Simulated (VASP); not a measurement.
# ZrO2: the band gap up a ladder of functionals

Aim: the band gap of ZrO2 at many levels of theory on one cell, with the cost of each. The levels: LDA, PBE, r2SCAN, TB-mBJ, AM05, LAK, HSE06 and PBE + SOC. The start is a cell from a database of measured crystal structures.

Program: VASP 6.6.1. Level of theory: LDA; plane waves and PAW (Zr_sv, O), in the first sound run; inputs show where later runs differ. Results are calculated unless marked as measured.

This is a report of a sequence of runs, with most program output left out.

**1. The structure**

Symmetry: P2_1/c, No. 14, monoclinic system. Conventional cell: a = 5.146 Å, b = 5.208 Å, c = 5.315 Å, α = 90.00°, β = 99.25°, γ = 90.00°. Nearest to Zr lie 7 O at 2.05 to 2.27 Å. Nearest to O lie 3 Zr at 2.05 to 2.16 Å. Nearest to O lie 4 Zr at 2.15 to 2.27 Å. Farther neighbours and most contacts between anions are not listed.

Structure file:

```xyz
12
Lattice="5.1462 0.0000 0.0000 0.0000 5.2082 0.0000 -0.8543 0.0000 5.2464" Properties=species:S:1:pos:R:3 pbc="T T T"
Zr    1.2393    0.2057    1.0928
Zr    3.4797    2.8098    1.5304
Zr    3.0526    5.0025    4.1536
Zr    0.8121    2.3984    3.7160
O     0.0657    1.7276    1.8084
O     4.6533    4.3317    0.8148
O     4.2261    3.4806    3.4380
O    -0.3614    0.8765    4.4316
O     1.9043    3.9421    2.5141
O     2.8147    1.3380    0.1091
O     2.3875    1.2661    2.7323
O     1.4772    3.8702    5.1373
```

**2. Bands with LDA, k 3×3×3**

The mesh alone shows little of the dispersion and can miss band extrema, so KPOINTS_OPT adds a path through the symmetry points after the self-consistent cycle. LDA, the lowest rung, knows the local density alone.

File INCAR:

```
SYSTEM = ZrO2
PREC = Accurate
ENCUT = 520
EDIFF = 1E-06
NELM = 100
ISMEAR = 0
SIGMA = 0.02
LREAL = .FALSE.
ALGO = Normal
GGA = CA
NBANDS = 76
LASPH = .TRUE.
LORBIT = 11
LWAVE = .FALSE.
LCHARG = .FALSE.
KPAR = 2
NCORE = 4
```

File POSCAR:

```
ZrO2
1.0
    5.1462000000      0.0000000000      0.0000000000
    0.0000000000      5.2082000000      0.0000000000
   -0.8543355407      0.0000000000      5.2463940982
Zr O
4 8
Direct
    0.2754000000      0.0395000000      0.2083000000
    0.7246000000      0.5395000000      0.2917000000
    0.7246000000      0.9605000000      0.7917000000
    0.2754000000      0.4605000000      0.7083000000
    0.0700000000      0.3317000000      0.3447000000
    0.9300000000      0.8317000000      0.1553000000
    0.9300000000      0.6683000000      0.6553000000
    0.0700000000      0.1683000000      0.8447000000
    0.4496000000      0.7569000000      0.4792000000
    0.5504000000      0.2569000000      0.0208000000
    0.5504000000      0.2431000000      0.5208000000
    0.4496000000      0.7431000000      0.9792000000
```

File KPOINTS:

```
Automatic mesh
0
Gamma
3 3 3
0 0 0
```

File KPOINTS_OPT:

```
Line mode
12
Line-mode
Reciprocal
  0.00000000   0.00000000   0.00000000 GAMMA
  0.00000000   0.00000000   0.50000000 Y

  0.00000000   0.00000000   0.50000000 Y
 -0.43339257   0.00000000   0.57194875 H

 -0.43339257   0.00000000   0.57194875 H
 -0.50000000   0.00000000   0.50000000 C

 -0.50000000   0.00000000   0.50000000 C
 -0.50000000   0.50000000   0.50000000 E

 -0.50000000   0.50000000   0.50000000 E
 -0.56660743   0.50000000   0.42805125 M1

 -0.56660743   0.50000000   0.42805125 M1
 -0.50000000   0.50000000   0.00000000 A

 -0.50000000   0.50000000   0.00000000 A
 -0.50000000   0.00000000   0.00000000 X

 -0.50000000   0.00000000   0.00000000 X
 -0.56660743   0.00000000   0.42805125 H1

 -0.43339257   0.50000000   0.57194875 M
  0.00000000   0.50000000   0.50000000 D

  0.00000000   0.50000000   0.50000000 D
  0.00000000   0.50000000   0.00000000 Z

  0.00000000   0.00000000   0.50000000 Y
  0.00000000   0.50000000   0.50000000 D
```

The projector-augmented-wave data sets are Zr_sv and O (PBE family, release 64).

Command:

```
> mpirun -np 8 vasp_std
```

Run time: 99 s. Hardware: 8 MPI ranks of AMD EPYC 9R14 (Zen 4), shared host; peak memory 1.5 GiB.

The PAW data sets were made with PBE, though LDA sets exist; this is a small mismatch. At this level the cell is under a tension of 5.6 GPa, so at these settings it is away from equilibrium.

This step gave:

```yaml
electronic_steps: 15
electrons: 96
bands: 76
irreducible_k_points: 10
symmetry_operations: 4
free_energy_toten: -126.1328 eV
fermi_energy: 5.718 eV
pressure: -5.595 GPa
metallic: no
least_gap_on_mesh_and_path: 3.580 eV
least_direct_gap_on_mesh_and_path: 3.633 eV
valence_top_at_k: 0, 0, 0
conduction_bottom_at_k: -0.5, 0, 0
least_direct_gap_at_k: -0.5182, 0, 0.1167
```

The electronic bands at the labelled points (eV, zero at the valence-band top; v1 is the highest filled band, c1 the lowest empty one):

| point | v4 | v3 | v2 | v1 | c1 | c2 | c3 | c4 |
| --- | --- | --- | --- | --- | --- | --- | --- | --- |
| Γ | -0.60 | -0.48 | -0.19 | 0.00 | 3.92 | 4.30 | 4.60 | 4.88 |
| 0.45 of the way | -0.66 | -0.53 | -0.33 | -0.20 | 3.99 | 4.32 | 4.38 | 4.79 |
| Y | -0.71 | -0.71 | -0.46 | -0.46 | 4.19 | 4.19 | 4.46 | 4.46 |
| 0.45 of the way | -0.80 | -0.69 | -0.50 | -0.35 | 3.93 | 4.09 | 4.55 | 4.61 |
| H | -0.97 | -0.72 | -0.60 | -0.33 | 3.72 | 3.89 | 4.77 | 4.85 |
| 0.45 of the way | -0.96 | -0.80 | -0.55 | -0.39 | 3.75 | 3.84 | 4.81 | 4.85 |
| C | -0.91 | -0.91 | -0.47 | -0.47 | 3.79 | 3.79 | 4.84 | 4.84 |
| 0.45 of the way | -0.77 | -0.77 | -0.60 | -0.60 | 3.84 | 3.84 | 4.75 | 4.75 |
| E | -1.01 | -1.01 | -0.69 | -0.69 | 4.03 | 4.03 | 4.57 | 4.57 |
| 0.45 of the way | -1.00 | -1.00 | -0.69 | -0.69 | 4.04 | 4.04 | 4.58 | 4.58 |
| M1 | -0.99 | -0.99 | -0.67 | -0.67 | 4.05 | 4.05 | 4.60 | 4.60 |
| 0.45 of the way | -1.00 | -1.00 | -0.67 | -0.67 | 4.16 | 4.16 | 4.57 | 4.57 |
| A | -0.88 | -0.88 | -0.55 | -0.55 | 4.25 | 4.25 | 4.56 | 4.56 |
| 0.45 of the way | -0.92 | -0.63 | -0.61 | -0.39 | 3.93 | 4.12 | 4.62 | 4.83 |
| X | -0.66 | -0.56 | -0.43 | -0.08 | 3.58 | 4.50 | 4.55 | 4.71 |
| 0.45 of the way | -0.81 | -0.75 | -0.47 | -0.05 | 3.60 | 4.27 | 4.58 | 4.76 |
| H1 | -0.97 | -0.72 | -0.60 | -0.33 | 3.72 | 3.89 | 4.77 | 4.85 |
| jump to M | -0.99 | -0.99 | -0.67 | -0.67 | 4.05 | 4.05 | 4.60 | 4.60 |
| 0.45 of the way | -0.93 | -0.93 | -0.62 | -0.62 | 4.09 | 4.09 | 4.69 | 4.69 |
| D | -0.90 | -0.90 | -0.62 | -0.62 | 4.31 | 4.31 | 4.43 | 4.43 |
| 0.45 of the way | -0.79 | -0.79 | -0.52 | -0.52 | 4.39 | 4.39 | 4.60 | 4.60 |
| Z | -0.81 | -0.81 | -0.40 | -0.40 | 4.48 | 4.48 | 4.83 | 4.83 |
| jump to Y | -0.71 | -0.71 | -0.46 | -0.46 | 4.19 | 4.19 | 4.46 | 4.46 |
| 0.55 of the way | -0.74 | -0.74 | -0.60 | -0.60 | 4.22 | 4.22 | 4.58 | 4.58 |
| D | -0.90 | -0.90 | -0.62 | -0.62 | 4.31 | 4.31 | 4.43 | 4.43 |

Of the projections kept (Zr, O), the largest for each band there; the rest of the weight can lie on other orbitals:

| point | v4 | v3 | v2 | v1 | c1 | c2 | c3 | c4 |
| --- | --- | --- | --- | --- | --- | --- | --- | --- |
| Γ | O 0.92 | O 0.94 | O 0.96 | O 1.00 | Zr 0.96 | Zr 0.98 | Zr 0.87 | Zr 0.91 |
| Y | O 0.92 | O 0.92 | O 0.95 | O 0.95 | Zr 0.84 | Zr 0.84 | Zr 0.95 | Zr 0.95 |
| H | O 0.90 | O 0.95 | O 0.92 | O 0.96 | Zr 0.88 | Zr 0.89 | Zr 0.84 | Zr 0.85 |
| C | O 0.93 | O 0.93 | O 0.95 | O 0.95 | Zr 0.88 | Zr 0.88 | Zr 0.83 | Zr 0.83 |
| E | O 0.88 | O 0.88 | O 0.93 | O 0.93 | Zr 0.84 | Zr 0.84 | Zr 0.91 | Zr 0.91 |
| M1 | O 0.88 | O 0.88 | O 0.93 | O 0.93 | Zr 0.84 | Zr 0.84 | Zr 0.91 | Zr 0.91 |

Force by atom:

| atom | x (eV/Å) | y (eV/Å) | z (eV/Å) | size |
| --- | --- | --- | --- | --- |
| Zr1 | 0.198 | 0.126 | 0.082 | 0.249 |
| Zr2 | -0.198 | 0.126 | -0.082 | 0.249 |
| Zr3 | -0.198 | -0.126 | -0.082 | 0.249 |
| Zr4 | 0.198 | -0.126 | 0.082 | 0.249 |
| O5 | -0.095 | 0.082 | 0.056 | 0.138 |
| O6 | 0.095 | 0.082 | -0.056 | 0.138 |
| O7 | 0.095 | -0.082 | -0.056 | 0.138 |
| O8 | -0.095 | -0.082 | 0.056 | 0.138 |
| O9 | 0.047 | 0.025 | -0.010 | 0.054 |
| O10 | -0.047 | 0.025 | 0.010 | 0.054 |
| O11 | -0.047 | -0.025 | 0.010 | 0.054 |
| O12 | 0.047 | -0.025 | -0.010 | 0.054 |

The gap is 3.58 eV, indirect, from Γ to X.

**3. Bands with PBE, k 3×3×3**

This step: PBE; plane waves and PAW (Zr_sv, O) (VASP 6.6.1).

PBE, the usual starting point, adds the gradient of the density.

INCAR, as its differences from that of step 2:

```diff
@@ -9,3 +9,3 @@
 ALGO = Normal
-GGA = CA
+GGA = PE
 NBANDS = 76
```

POSCAR is that of step 2.

KPOINTS is that of step 2.

KPOINTS_OPT is that of step 2.

Command:

```
> mpirun -np 8 vasp_std
```

Run time: 1.7 min. Hardware: 8 MPI ranks; peak memory 1.5 GiB.

At this level the cell is under a pressure of 5.6 GPa, so at these settings it is away from equilibrium.

Numbers from this step:

```yaml
electronic_steps: 14
free_energy_toten: -115.0438 eV
fermi_energy: 6.163 eV
pressure: 5.621 GPa
least_gap_on_mesh_and_path: 3.700 eV
least_direct_gap_on_mesh_and_path: 3.751 eV
```

Electronic bands along the path, in eV, zero at the valence-band top; v1 is the highest filled band, c1 the lowest empty one:

| point | v4 | v3 | v2 | v1 | c1 | c2 | c3 | c4 |
| --- | --- | --- | --- | --- | --- | --- | --- | --- |
| Γ | -0.59 | -0.48 | -0.19 | 0.00 | 4.05 | 4.39 | 4.70 | 4.97 |
| 0.45 of the way | -0.64 | -0.52 | -0.33 | -0.19 | 4.12 | 4.41 | 4.48 | 4.87 |
| Y | -0.71 | -0.71 | -0.44 | -0.44 | 4.30 | 4.30 | 4.55 | 4.55 |
| 0.45 of the way | -0.79 | -0.68 | -0.49 | -0.35 | 4.04 | 4.20 | 4.64 | 4.70 |
| H | -0.95 | -0.71 | -0.59 | -0.32 | 3.84 | 4.00 | 4.86 | 4.93 |
| 0.45 of the way | -0.94 | -0.78 | -0.54 | -0.38 | 3.86 | 3.95 | 4.89 | 4.93 |
| C | -0.89 | -0.89 | -0.46 | -0.46 | 3.90 | 3.90 | 4.92 | 4.92 |
| 0.45 of the way | -0.75 | -0.75 | -0.59 | -0.59 | 3.96 | 3.96 | 4.84 | 4.84 |
| E | -0.99 | -0.99 | -0.68 | -0.68 | 4.15 | 4.15 | 4.67 | 4.67 |
| 0.45 of the way | -0.98 | -0.98 | -0.67 | -0.67 | 4.16 | 4.16 | 4.68 | 4.68 |
| M1 | -0.97 | -0.97 | -0.66 | -0.66 | 4.17 | 4.17 | 4.70 | 4.70 |
| 0.45 of the way | -0.99 | -0.99 | -0.66 | -0.66 | 4.27 | 4.27 | 4.67 | 4.67 |
| A | -0.87 | -0.87 | -0.55 | -0.55 | 4.35 | 4.35 | 4.65 | 4.65 |
| 0.45 of the way | -0.91 | -0.62 | -0.60 | -0.38 | 4.04 | 4.22 | 4.72 | 4.92 |
| X | -0.65 | -0.55 | -0.42 | -0.08 | 3.70 | 4.59 | 4.64 | 4.80 |
| 0.45 of the way | -0.80 | -0.74 | -0.46 | -0.05 | 3.72 | 4.38 | 4.68 | 4.85 |
| H1 | -0.95 | -0.71 | -0.59 | -0.32 | 3.84 | 4.00 | 4.86 | 4.93 |
| jump to M | -0.97 | -0.97 | -0.66 | -0.66 | 4.17 | 4.17 | 4.70 | 4.70 |
| 0.45 of the way | -0.92 | -0.92 | -0.61 | -0.61 | 4.20 | 4.20 | 4.78 | 4.78 |
| D | -0.88 | -0.88 | -0.62 | -0.62 | 4.40 | 4.40 | 4.54 | 4.54 |
| 0.45 of the way | -0.78 | -0.78 | -0.51 | -0.51 | 4.49 | 4.49 | 4.70 | 4.70 |
| Z | -0.80 | -0.80 | -0.40 | -0.40 | 4.58 | 4.58 | 4.92 | 4.92 |
| jump to Y | -0.71 | -0.71 | -0.44 | -0.44 | 4.30 | 4.30 | 4.55 | 4.55 |
| 0.55 of the way | -0.73 | -0.73 | -0.59 | -0.59 | 4.32 | 4.32 | 4.67 | 4.67 |
| D | -0.88 | -0.88 | -0.62 | -0.62 | 4.40 | 4.40 | 4.54 | 4.54 |

Of the projections kept (Zr, O), the largest for each band there; the rest of the weight can lie on other orbitals:

| point | v4 | v3 | v2 | v1 | c1 | c2 | c3 | c4 |
| --- | --- | --- | --- | --- | --- | --- | --- | --- |
| Γ | O 0.93 | O 0.94 | O 0.96 | O 1.00 | Zr 0.96 | Zr 0.98 | Zr 0.88 | Zr 0.92 |
| Y | O 0.92 | O 0.92 | O 0.96 | O 0.96 | Zr 0.85 | Zr 0.85 | Zr 0.95 | Zr 0.95 |
| H | O 0.91 | O 0.96 | O 0.92 | O 0.96 | Zr 0.88 | Zr 0.90 | Zr 0.85 | Zr 0.85 |
| C | O 0.93 | O 0.93 | O 0.95 | O 0.95 | Zr 0.89 | Zr 0.89 | Zr 0.84 | Zr 0.84 |
| E | O 0.88 | O 0.88 | O 0.93 | O 0.93 | Zr 0.85 | Zr 0.85 | Zr 0.92 | Zr 0.92 |
| M1 | O 0.89 | O 0.89 | O 0.93 | O 0.93 | Zr 0.85 | Zr 0.85 | Zr 0.92 | Zr 0.92 |

Force by atom:

| atom | x (eV/Å) | y (eV/Å) | z (eV/Å) | size |
| --- | --- | --- | --- | --- |
| Zr1 | 0.197 | 0.080 | 0.154 | 0.262 |
| Zr2 | -0.197 | 0.080 | -0.154 | 0.262 |
| Zr3 | -0.197 | -0.080 | -0.154 | 0.262 |
| Zr4 | 0.197 | -0.080 | 0.154 | 0.262 |
| O5 | -0.114 | 0.061 | -0.048 | 0.138 |
| O6 | 0.114 | 0.061 | 0.048 | 0.138 |
| O7 | 0.114 | -0.061 | 0.048 | 0.138 |
| O8 | -0.114 | -0.061 | -0.048 | 0.138 |
| O9 | -0.071 | 0.039 | -0.021 | 0.084 |
| O10 | 0.071 | 0.039 | 0.021 | 0.084 |
| O11 | 0.071 | -0.039 | 0.021 | 0.084 |
| O12 | -0.071 | -0.039 | -0.021 | 0.084 |

The gap is 3.70 eV, indirect, from Γ to X. Against LDA that is +0.12 eV; the cost is about the same.

**4. Bands with r2SCAN, k 3×3×3**

This step: r2SCAN; plane waves and PAW (Zr_sv, O) (VASP 6.6.1).

r2SCAN adds the kinetic-energy density, costs more than a GGA and is run with LASPH.

INCAR, as its differences from that of step 3:

```diff
@@ -9,5 +9,5 @@
 ALGO = Normal
-GGA = PE
+METAGGA = R2SCAN
+LASPH = .TRUE.
 NBANDS = 76
-LASPH = .TRUE.
 LORBIT = 11
```

POSCAR is that of step 3.

KPOINTS is that of step 3.

KPOINTS_OPT is that of step 3.

Command:

```
> mpirun -np 8 vasp_std
```

Elapsed: 4.7 min, on 8 MPI ranks; peak memory 1.6 GiB; 34 min of CPU time.

The PAW data sets were made with PBE, which is usual practice but a small mismatch for other functionals. At this level the cell is under a pressure of 2.2 GPa, so at these settings it is away from equilibrium.

The electronic bands at the labelled points (eV, zero at the valence-band top; v1 is the highest filled band, c1 the lowest empty one):

| point | v4 | v3 | v2 | v1 | c1 | c2 | c3 | c4 |
| --- | --- | --- | --- | --- | --- | --- | --- | --- |
| Γ | -0.61 | -0.50 | -0.20 | 0.00 | 4.54 | 4.91 | 5.19 | 5.48 |
| 0.45 of the way | -0.65 | -0.55 | -0.34 | -0.20 | 4.59 | 4.93 | 4.97 | 5.38 |
| Y | -0.74 | -0.74 | -0.45 | -0.45 | 4.77 | 4.77 | 5.07 | 5.07 |
| 0.45 of the way | -0.81 | -0.70 | -0.49 | -0.36 | 4.52 | 4.69 | 5.14 | 5.21 |
| H | -0.98 | -0.72 | -0.60 | -0.33 | 4.31 | 4.48 | 5.36 | 5.44 |
| 0.45 of the way | -0.97 | -0.80 | -0.55 | -0.39 | 4.34 | 4.44 | 5.40 | 5.44 |
| C | -0.91 | -0.91 | -0.47 | -0.47 | 4.39 | 4.39 | 5.42 | 5.42 |
| 0.45 of the way | -0.78 | -0.78 | -0.60 | -0.60 | 4.44 | 4.44 | 5.34 | 5.34 |
| E | -1.01 | -1.01 | -0.69 | -0.69 | 4.63 | 4.63 | 5.17 | 5.17 |
| 0.45 of the way | -1.00 | -1.00 | -0.69 | -0.69 | 4.64 | 4.64 | 5.18 | 5.18 |
| M1 | -0.99 | -0.99 | -0.68 | -0.68 | 4.65 | 4.65 | 5.20 | 5.20 |
| 0.45 of the way | -1.01 | -1.01 | -0.67 | -0.67 | 4.75 | 4.75 | 5.17 | 5.17 |
| A | -0.90 | -0.90 | -0.56 | -0.56 | 4.83 | 4.83 | 5.16 | 5.16 |
| 0.45 of the way | -0.92 | -0.64 | -0.61 | -0.39 | 4.52 | 4.72 | 5.22 | 5.43 |
| X | -0.68 | -0.56 | -0.43 | -0.07 | 4.19 | 5.09 | 5.15 | 5.31 |
| 0.45 of the way | -0.83 | -0.77 | -0.48 | -0.05 | 4.20 | 4.87 | 5.18 | 5.36 |
| H1 | -0.98 | -0.72 | -0.60 | -0.33 | 4.31 | 4.48 | 5.36 | 5.44 |
| jump to M | -0.99 | -0.99 | -0.68 | -0.68 | 4.65 | 4.65 | 5.20 | 5.20 |
| 0.45 of the way | -0.94 | -0.94 | -0.62 | -0.62 | 4.68 | 4.68 | 5.28 | 5.28 |
| D | -0.90 | -0.90 | -0.64 | -0.64 | 4.90 | 4.90 | 5.04 | 5.04 |
| 0.45 of the way | -0.80 | -0.80 | -0.53 | -0.53 | 4.98 | 4.98 | 5.20 | 5.20 |
| Z | -0.81 | -0.81 | -0.42 | -0.42 | 5.07 | 5.07 | 5.43 | 5.43 |
| jump to Y | -0.74 | -0.74 | -0.45 | -0.45 | 4.77 | 4.77 | 5.07 | 5.07 |
| 0.55 of the way | -0.75 | -0.75 | -0.60 | -0.60 | 4.80 | 4.80 | 5.18 | 5.18 |
| D | -0.90 | -0.90 | -0.64 | -0.64 | 4.90 | 4.90 | 5.04 | 5.04 |

Of the projections kept (Zr, O), the largest for each band there; the rest of the weight can lie on other orbitals:

| point | v4 | v3 | v2 | v1 | c1 | c2 | c3 | c4 |
| --- | --- | --- | --- | --- | --- | --- | --- | --- |
| Γ | O 0.93 | O 0.94 | O 0.96 | O 1.00 | Zr 0.96 | Zr 0.99 | Zr 0.88 | Zr 0.92 |
| Y | O 0.92 | O 0.92 | O 0.96 | O 0.96 | Zr 0.86 | Zr 0.86 | Zr 0.95 | Zr 0.95 |
| H | O 0.91 | O 0.96 | O 0.93 | O 0.96 | Zr 0.89 | Zr 0.91 | Zr 0.86 | Zr 0.86 |
| C | O 0.94 | O 0.94 | O 0.95 | O 0.95 | Zr 0.90 | Zr 0.90 | Zr 0.85 | Zr 0.85 |
| E | O 0.89 | O 0.89 | O 0.93 | O 0.93 | Zr 0.86 | Zr 0.86 | Zr 0.93 | Zr 0.93 |
| M1 | O 0.90 | O 0.90 | O 0.93 | O 0.93 | Zr 0.86 | Zr 0.86 | Zr 0.93 | Zr 0.93 |

The gap is 4.19 eV, indirect, from Γ to X. Against LDA that is +0.61 eV; this run took 2.9 times the core time.

**5. Bands with TB-mBJ, k 3×3×3**

This step: TB-mBJ; plane waves and PAW (Zr_sv, O) (VASP 6.6.1).

TB-mBJ is a local potential fitted to gaps: it costs far less than a hybrid but gives no energy.

INCAR, as its differences from that of step 4:

```diff
@@ -4,3 +4,3 @@
 EDIFF = 1E-06
-NELM = 100
+NELM = 150
 ISMEAR = 0
@@ -9,3 +9,3 @@
 ALGO = Normal
-METAGGA = R2SCAN
+METAGGA = MBJ
 LASPH = .TRUE.
```

POSCAR is that of step 4.

KPOINTS is that of step 4.

KPOINTS_OPT is that of step 4.

Command:

```
> mpirun -np 8 vasp_std
```

Wall time 2.9 min (8 MPI ranks); peak memory 1.6 GiB; 20 min of CPU time.

This functional is a potential without an energy, so its energies, forces and stress mean nothing and are not read.

Electronic bands along the path, in eV, zero at the valence-band top; v1 is the highest filled band, c1 the lowest empty one:

| point | v4 | v3 | v2 | v1 | c1 | c2 | c3 | c4 |
| --- | --- | --- | --- | --- | --- | --- | --- | --- |
| Γ | -0.60 | -0.52 | -0.25 | 0.00 | 5.07 | 5.23 | 5.59 | 5.83 |
| 0.45 of the way | -0.60 | -0.56 | -0.37 | -0.17 | 5.12 | 5.22 | 5.40 | 5.69 |
| Y | -0.77 | -0.77 | -0.41 | -0.41 | 5.23 | 5.23 | 5.38 | 5.38 |
| 0.45 of the way | -0.82 | -0.68 | -0.44 | -0.37 | 4.99 | 5.11 | 5.51 | 5.53 |
| H | -0.92 | -0.65 | -0.59 | -0.31 | 4.80 | 4.95 | 5.67 | 5.68 |
| 0.45 of the way | -0.91 | -0.74 | -0.52 | -0.36 | 4.83 | 4.91 | 5.69 | 5.69 |
| C | -0.84 | -0.84 | -0.44 | -0.44 | 4.87 | 4.87 | 5.69 | 5.69 |
| 0.45 of the way | -0.75 | -0.75 | -0.56 | -0.56 | 4.94 | 4.94 | 5.68 | 5.68 |
| E | -0.95 | -0.95 | -0.67 | -0.67 | 5.16 | 5.16 | 5.54 | 5.54 |
| 0.45 of the way | -0.95 | -0.95 | -0.66 | -0.66 | 5.16 | 5.16 | 5.55 | 5.55 |
| M1 | -0.95 | -0.95 | -0.65 | -0.65 | 5.16 | 5.16 | 5.56 | 5.56 |
| 0.45 of the way | -0.99 | -0.99 | -0.63 | -0.63 | 5.22 | 5.22 | 5.54 | 5.54 |
| A | -0.92 | -0.92 | -0.53 | -0.53 | 5.25 | 5.25 | 5.52 | 5.52 |
| 0.45 of the way | -0.85 | -0.66 | -0.57 | -0.33 | 4.97 | 5.13 | 5.59 | 5.78 |
| X | -0.70 | -0.52 | -0.41 | -0.06 | 4.67 | 5.44 | 5.50 | 5.66 |
| 0.45 of the way | -0.83 | -0.73 | -0.46 | -0.05 | 4.69 | 5.29 | 5.52 | 5.67 |
| H1 | -0.92 | -0.65 | -0.59 | -0.31 | 4.80 | 4.95 | 5.67 | 5.68 |
| jump to M | -0.95 | -0.95 | -0.65 | -0.65 | 5.16 | 5.16 | 5.56 | 5.56 |
| 0.45 of the way | -0.92 | -0.92 | -0.61 | -0.61 | 5.14 | 5.14 | 5.67 | 5.67 |
| D | -0.80 | -0.80 | -0.65 | -0.65 | 5.28 | 5.28 | 5.48 | 5.48 |
| 0.45 of the way | -0.79 | -0.79 | -0.54 | -0.54 | 5.35 | 5.35 | 5.61 | 5.61 |
| Z | -0.76 | -0.76 | -0.44 | -0.44 | 5.47 | 5.47 | 5.71 | 5.71 |
| jump to Y | -0.77 | -0.77 | -0.41 | -0.41 | 5.23 | 5.23 | 5.38 | 5.38 |
| 0.55 of the way | -0.74 | -0.74 | -0.57 | -0.57 | 5.25 | 5.25 | 5.51 | 5.51 |
| D | -0.80 | -0.80 | -0.65 | -0.65 | 5.28 | 5.28 | 5.48 | 5.48 |

Of the projections kept (Zr, O), the largest for each band there; the rest of the weight can lie on other orbitals:

| point | v4 | v3 | v2 | v1 | c1 | c2 | c3 | c4 |
| --- | --- | --- | --- | --- | --- | --- | --- | --- |
| Γ | O 0.94 | O 0.95 | O 0.96 | O 1.00 | Zr 0.97 | Zr 0.99 | Zr 0.94 | Zr 0.93 |
| Y | O 0.93 | O 0.93 | O 0.96 | O 0.96 | Zr 0.90 | Zr 0.90 | Zr 0.96 | Zr 0.96 |
| H | O 0.92 | O 0.96 | O 0.94 | O 0.97 | Zr 0.93 | Zr 0.94 | Zr 0.89 | Zr 0.90 |
| C | O 0.94 | O 0.94 | O 0.96 | O 0.96 | Zr 0.94 | Zr 0.94 | Zr 0.89 | Zr 0.89 |
| E | O 0.91 | O 0.91 | O 0.94 | O 0.94 | Zr 0.89 | Zr 0.89 | Zr 0.94 | Zr 0.94 |
| M1 | O 0.91 | O 0.91 | O 0.94 | O 0.94 | Zr 0.89 | Zr 0.89 | Zr 0.94 | Zr 0.94 |

The gap is 4.67 eV, indirect, from Γ to X. Against LDA that is +1.09 eV; this run took 1.7 times the core time.

[end of part 1 of 2]

[Lines on the potential files, build, host, timing and source positions are cut from VASP's logs without a mark.]

[Logs are printed without paths, hosts, clocks, repeated set-up lines and the standing remarks that a program may print on its own settings, such as how far it seeks lower states.]

[Hosts, paths, dates, database ids (printed as entryN), source tags and the programs' standing remarks are cut or masked in the printed files.]

[A measured line is paired with the nearest computed mode of its activity, which favours agreement.]

[In band tables of VASP the shares of atoms and orbitals are scaled to a sum of 1 inside the atoms' spheres.]
